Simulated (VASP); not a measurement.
# BePd (Pm-3m) in VASP: notebook

The runs below take BePd through single point, relaxation of cell and atoms, with r2SCAN.

Program: VASP 6.6.1. These are calculated values, not measurements. Logs are shortened: lines on timing, memory, paths and dates and some standing lists are left out, and cuts for length are marked.

**1. The cell of the first run**

Symmetry: Pm-3m, No. 221, cubic system. Conventional cell: a = 2.833 Å, b = 2.833 Å, c = 2.833 Å, α = 90.00°, β = 90.00°, γ = 90.00°. Within 3.2 Å of Be (site symmetry m-3m) lie 8 Pd at 2.45 Å and 6 Be at 2.83 Å. Pd (site symmetry m-3m) has 8 Be at 2.45 Å and 6 Pd at 2.83 Å within 3.2 Å.

**2. Single point, r2SCAN**

Input file POSCAR:

```
BePd
1.0
    2.8325280700      0.0000000000      0.0000000000
    0.0000000000      2.8325280700      0.0000000000
    0.0000000000      0.0000000000      2.8325280700
Be Pd
1 1
Direct
    0.0000000000      0.0000000000      0.0000000000
    0.5000000000      0.5000000000      0.5000000000
```

Input file INCAR.step1:

```
PREC = Accurate ; ENCUT = 520
ISMEAR = -1 ; SIGMA = 0.1
LREAL = F ; LASPH = T
NELM = 100 ; NBANDS = 13
GGA = PE ; ALGO = Normal
EDIFF = 1E-4 ; LWAVE = T
LCHARG = F
```

Input file INCAR.step2:

```
PREC = Accurate ; ENCUT = 520
EDIFF = 1E-7 ; ISMEAR = -1
SIGMA = 0.1 ; LREAL = F
LASPH = T ; NELM = 100
ALGO = Normal ; ISIF = 2
LWAVE = F ; LCHARG = F
METAGGA = R2SCAN ; LMIXTAU = T
NBANDS = 13 ; ISTART = 1
```

Input file KPOINTS:

```
regular mesh
0
Gamma
  12 12 12
```

Potentials or basis: VASP PAW PBE potentials, release 64 (Be, Pd).

Launch:

```sh
$ cat potpaw_PBE.64/Be/POTCAR potpaw_PBE.64/Pd/POTCAR > POTCAR
$ cp INCAR.step1 INCAR
$ mpirun -np 1 vasp_std > vasp.out
$ cp INCAR.step2 INCAR
$ mpirun -np 1 vasp_std > vasp.out
```

OUTCAR:

```text
PREC = Accurate
   ENCUT = 520
   EDIFF = 1E-7
   ISMEAR = -1
   LREAL = F
   LASPH = T
   NELM = 100
   ISIF = 2
   METAGGA = R2SCAN
   ISTART = 1

 ion  position               nearest neighbor table
   1  0.000  0.000  0.000-   2 2.45   2 2.45   2 2.45   2 2.45   2 2.45   2 2.45   2 2.45   2 2.45

   2  0.500  0.500  0.500-   1 2.45   1 2.45   1 2.45   1 2.45   1 2.45   1 2.45   1 2.45   1 2.45

  LATTYP: Found a simple cubic cell.
 ALAT       =     2.8325280700

  Lattice vectors:

 A1 = (   2.8325280700,   0.0000000000,   0.0000000000)
 A2 = (   0.0000000000,   2.8325280700,   0.0000000000)
 A3 = (   0.0000000000,   0.0000000000,   2.8325280700)

Analysis of symmetry for initial positions (statically):
=====================================================================
 Subroutine PRICEL returns:
 Original cell was already a primitive cell.

 Routine SETGRP: Setting up the symmetry group for a
 simple cubic supercell.

 Subroutine GETGRP returns: Found 48 space group operations
 (whereof 48 operations were pure point group operations)
 out of a pool of 48 trial point group operations.

The static configuration has the point symmetry O_h .

Analysis of symmetry for dynamics (positions and initial velocities):
=====================================================================
 Subroutine PRICEL returns:
 Original cell was already a primitive cell.

 Routine SETGRP: Setting up the symmetry group for a
 simple cubic supercell.

 Subroutine GETGRP returns: Found 48 space group operations
 (whereof 48 operations were pure point group operations)
 out of a pool of 48 trial point group operations.

The dynamic configuration has the point symmetry O_h .

 Subroutine INISYM returns: Found 48 space group operations
 (whereof 48 operations are pure point group operations),
 and found     1 'primitive' translations

----------------------------------------------------------------------------------------

                                     Primitive cell

  volume of cell :      22.7260

  direct lattice vectors                    reciprocal lattice vectors
     2.832528070  0.000000000  0.000000000     0.353041515  0.000000000  0.000000000
     0.000000000  2.832528070  0.000000000     0.000000000  0.353041515  0.000000000
     0.000000000  0.000000000  2.832528070     0.000000000  0.000000000  0.353041515

  length of vectors
     2.832528070  2.832528070  2.832528070     0.353041515  0.353041515  0.353041515

  position of ions in fractional coordinates (direct lattice)
     0.000000000  0.000000000  0.000000000
     0.500000000  0.500000000  0.500000000

  ion indices of the primitive-cell ions
   primitive index   ion index
                 1           1
                 2           2

----------------------------------------------------------------------------------------

 KPOINTS: regular mesh

Automatic generation of k-mesh.
 Grid dimensions read from file:
 generate k-points for:   12   12   12

 Generating k-lattice:

  Cartesian coordinates                     Fractional coordinates (reciprocal lattice)
     0.029420126  0.000000000  0.000000000     0.083333333  0.000000000  0.000000000
     0.000000000  0.029420126  0.000000000     0.000000000  0.083333333  0.000000000
     0.000000000  0.000000000  0.029420126     0.000000000  0.000000000  0.083333333

  Length of vectors
     0.029420126  0.029420126  0.029420126

  Shift w.r.t. Gamma in fractional coordinates (k-lattice)
     0.000000000  0.000000000  0.000000000

 Subroutine IBZKPT returns following result:
 ===========================================

 Found     84 irreducible k-points:

 Following reciprocal coordinates:
            Coordinates               Weight
  0.000000  0.000000  0.000000      1.000000
  0.083333  0.000000  0.000000      6.000000
  0.166667  0.000000  0.000000      6.000000
  0.250000  0.000000  0.000000      6.000000
  0.333333  0.000000  0.000000      6.000000
  0.416667  0.000000  0.000000      6.000000
[... 16 lines left out ...]
  0.333333  0.333333  0.000000     12.000000
  0.416667  0.333333  0.000000     24.000000
 [... further k-points ...]
   k-points           NKPTS =     84   k-points in BZ     NKDIM =     84   number of bands    NBANDS=     13
   number of dos      NEDOS =    301   number of ions     NIONS =      2
   total plane-waves  NPLWV =  13824
   dimension x,y,z NGX =    24 NGY =   24 NGZ =   24
   dimension x,y,z NGXF=    48 NGYF=   48 NGZF=   48
   ions per type =               1   1
   NGX,Y,Z   is equivalent  to a cutoff of  14.09, 14.09, 14.09 a.u.
   NGXF,Y,Z  is equivalent  to a cutoff of  28.17, 28.17, 28.17 a.u.
 SYSTEM =  unknown system
   PREC   = accura    normal or accurate (medium, high low for compatibility)
   ISTART =      1    job   : 0-new  1-cont  2-samecut
   ICHARG =      0    charge: 1-file 2-atom 10-const
   ISPIN  =      1    spin polarized calculation?
   LNONCOLLINEAR =      F non collinear calculations
   LSORBIT =      F    spin-orbit coupling
   LASPH  =      T    aspherical Exc in radial PAW
   ENCUT  =  520.0 eV  38.22 Ry    6.18 a.u.   5.27  5.27  5.27*2*pi/ulx,y,z
   NELM   =    100;   NELMIN=  2; NELMDL=  0     # of ELM steps
   EDIFF  = 0.1E-06   stopping-criterion for ELM
   LREAL  =      F    real-space projection
   EDIFFG = 0.1E-05   stopping-criterion for IOM
   NSW    =      0    number of steps for IOM
   IBRION =     -1    ionic relax: 0-MD 1-quasi-New 2-CG
   NFREE  =      0    steps in history (QN), initial steepest desc. (CG)
   ISIF   =      2    stress and relaxation
   ISYM   =      2    0-nonsym 1-usesym 2-fastsym
   POTIM  = 0.5000    time-step for ionic-motion
   TEBEG  =    0.0;   TEEND  =   0.0 temperature during run
   PSTRESS=    0.0 pullay stress
   NELECT =      12.0000    total number of electrons
   NUPDOWN=      -1.0000    fix difference up-down
   EMIN   =  10.00;   EMAX   =-10.00  energy-range for DOS
   EFERMI =   0.00;   METHOD = LEGACY
   ISMEAR =    -1;   SIGMA  =   0.10  broadening in eV -4-tet -1-fermi 0-gaus
   EFERMI_NEDOS =   21; number of points for ismear=-14 and -15
   IALGO  =     38    algorithm
   IMIX   =      4    mixing-type and parameters
     AMIX     =   0.40;   BMIX     =  1.00
     AMIX_MAG =   1.60;   BMIX_MAG =  1.00
  volume/ion in A,a.u.               =      11.36        76.68
  Fermi-wavevector in a.u.,A,eV,Ry     =   1.323207  2.500498 23.822114  1.750876
  Thomas-Fermi vector in A             =   2.452832
   LORBIT       =      0    0 simple, 1 ext, 2 COOP (PROOUT), +10 PAW based schemes
   METAGGA = R2SCAN    functional components
   LHFCALC =     F    Hartree Fock is set to
   AEXX    =    0.0000 exact exchange contribution
   IVDW    =     0    specifies the selected vdW correction
   LEPSILON=     F    determine dielectric tensor
   LRPA    =     F    only Hartree local field effects (RPA)
 non-spin polarized calculation
  energy-cutoff  :      520.00
  volume of cell :       22.73
 maximum number of plane-waves:       627
 NGX is ok and might be reduce to    24
   NGX = 11   NGY = 11   NGZ = 11

 number of electron      11.9999998 magnetization

 Free energy of the ion-electron system (eV)
  ---------------------------------------------------
  ext. energy  EPLUGINS =         0.00000000
  ---------------------------------------------------
  free energy    TOTEN  =       -28.46599663 eV

  energy without entropy =      -28.44099230  energy(sigma->0) =      -28.45349447

 E-fermi :   9.5280     XC(G=0): -13.3334

 val. band max:        9.4979725903   @ k =   0.5000   0.0000   0.0000
 cond. band min:       9.5295148038   @ k =   0.4167   0.4167   0.0833
 fundamental gap:      0.0315422135
 Fermi energy:         9.5279931904

 k-point     1 :       0.0000    0.0000    0.0000
  band No.  band energies     occupation
      1      -0.5635      2.00000
      2       3.8523      2.00000
      3       3.8523      2.00000
      4       7.0997      2.00000
      5       7.0997      2.00000
      6       7.0997      2.00000
      7      15.3771      0.00000
      8      15.3771      0.00000
      9      15.3771      0.00000
     10      24.1322      0.00000
     11      24.1322      0.00000
     12      27.1667      0.00000
     13      30.5574      0.00000

 k-point     2 :       0.0833    0.0000    0.0000
  band No.  band energies     occupation
      1      -0.4238      2.00000
      2       3.8843      2.00000
      3       3.9204      2.00000
      4       6.9692      2.00000
      5       6.9692      2.00000
      6       7.1091      2.00000
      7      14.7991      0.00000
      8      15.6366      0.00000
      9      15.6366      0.00000
     10      23.9248      0.00000
     11      24.6766      0.00000
     12      27.2913      0.00000
     13      30.5587      0.00000

 k-point     3 :       0.1667    0.0000    0.0000
  band No.  band energies     occupation
      1      -0.0208      2.00000
      2       3.9730      2.00000
      3       4.1062      2.00000
      4       6.6396      2.00000
      5       6.6396      2.00000
      6       7.1352      2.00000
      7      13.4821      0.00000
      8      16.3539      0.00000
      9      16.3539      0.00000
     10      23.3767      0.00000
     11      25.5082      0.00000
     12      27.9409      0.00000
     13      30.5692      0.00000
[... 305 lines left out ...]
 k-point    23 :       0.3333    0.3333    0.0000
  band No.  band energies     occupation
      1       2.6430      2.00000
      2       3.9766      2.00000
      3       5.7393      2.00000
      4       6.0125      2.00000
      5       6.1258      2.00000
      6       6.3235      2.00000
      7      10.5803      0.00005
      8      15.2904      0.00000
      9      19.1287      0.00000
     10      19.3528      0.00000
     11      25.8276      0.00000
     12      27.8453      0.00000
     13      28.9565      0.00000

 k-point    24 :       0.4167    0.3333    0.0000
  band No.  band energies     occupation
      1       2.7717      2.00000
      2       4.0570      2.00000
      3       5.8933      2.00000
      4       6.0045      2.00000
      5       6.3223      2.00000
      6       6.7546      2.00000
      7       9.7271      0.24035
      8      15.6760      0.00000
      9      17.7635      0.00000
     10      19.4317      0.00000
     11      25.7565      0.00000
     12      27.3930      0.00000
     13      29.2711      0.00000

 [... further k-points ...]

------------------------ aborting loop because EDIFF is reached ----------------------------------------

  FORCE on cell =-STRESS in cart. coord.  units (eV):
  Direction    XX          YY          ZZ          XY          YZ          ZX
  --------------------------------------------------------------------------------------
  -------------------------------------------------------------------------------------
  Total       -0.4560465     -0.4560465     -0.4560465      0.0000000     -0.0000000      0.0000000
  in kB      -32.1511891    -32.1511891    -32.1511891      0.0000000     -0.0000000      0.0000000
  external PRESSURE =     -32.1511891 kB  Pullay stress =       0.0000000 kB

 VOLUME and BASIS-vectors are now :
 -----------------------------------------------------------------------------
  energy-cutoff  :      520.00
  volume of cell :       22.73
      direct lattice vectors                 reciprocal lattice vectors
     2.832528070  0.000000000  0.000000000     0.353041515  0.000000000  0.000000000
     0.000000000  2.832528070  0.000000000     0.000000000  0.353041515  0.000000000
     0.000000000  0.000000000  2.832528070     0.000000000  0.000000000  0.353041515

 POSITION                                       TOTAL-FORCE (eV/Angst)
 -----------------------------------------------------------------------------------
      0.00000      0.00000      0.00000         0.000000      0.000000      0.000000
      1.41626      1.41626      1.41626         0.000000      0.000000      0.000000
 -----------------------------------------------------------------------------------
    total drift:                                0.000000     -0.000000     -0.000000

  FREE ENERGIE OF THE ION-ELECTRON SYSTEM (eV)
  ---------------------------------------------------
  free  energy   TOTEN  =       -28.4659966311 eV

  energy  without entropy=      -28.4409923037  energy(sigma->0) =      -28.45349447
```

Run time: 25 s. Hardware: 1 thread of Intel Xeon 6975P-C (Granite Rapids), shared host; peak memory 0.16 GiB.

Results:

| Property | Result |
| --- | --- |
| Free energy | -28.4660 eV |
| Pressure | -3.2 GPa |
| Band gap on the k mesh | zero (bands 6 and 7 overlap by 6.40 eV) |

Caveat: the cell stands under tension; the PAW data sets were made with another functional, which shifts forces and pressure a little.

(Continued in part 2 of 2.)
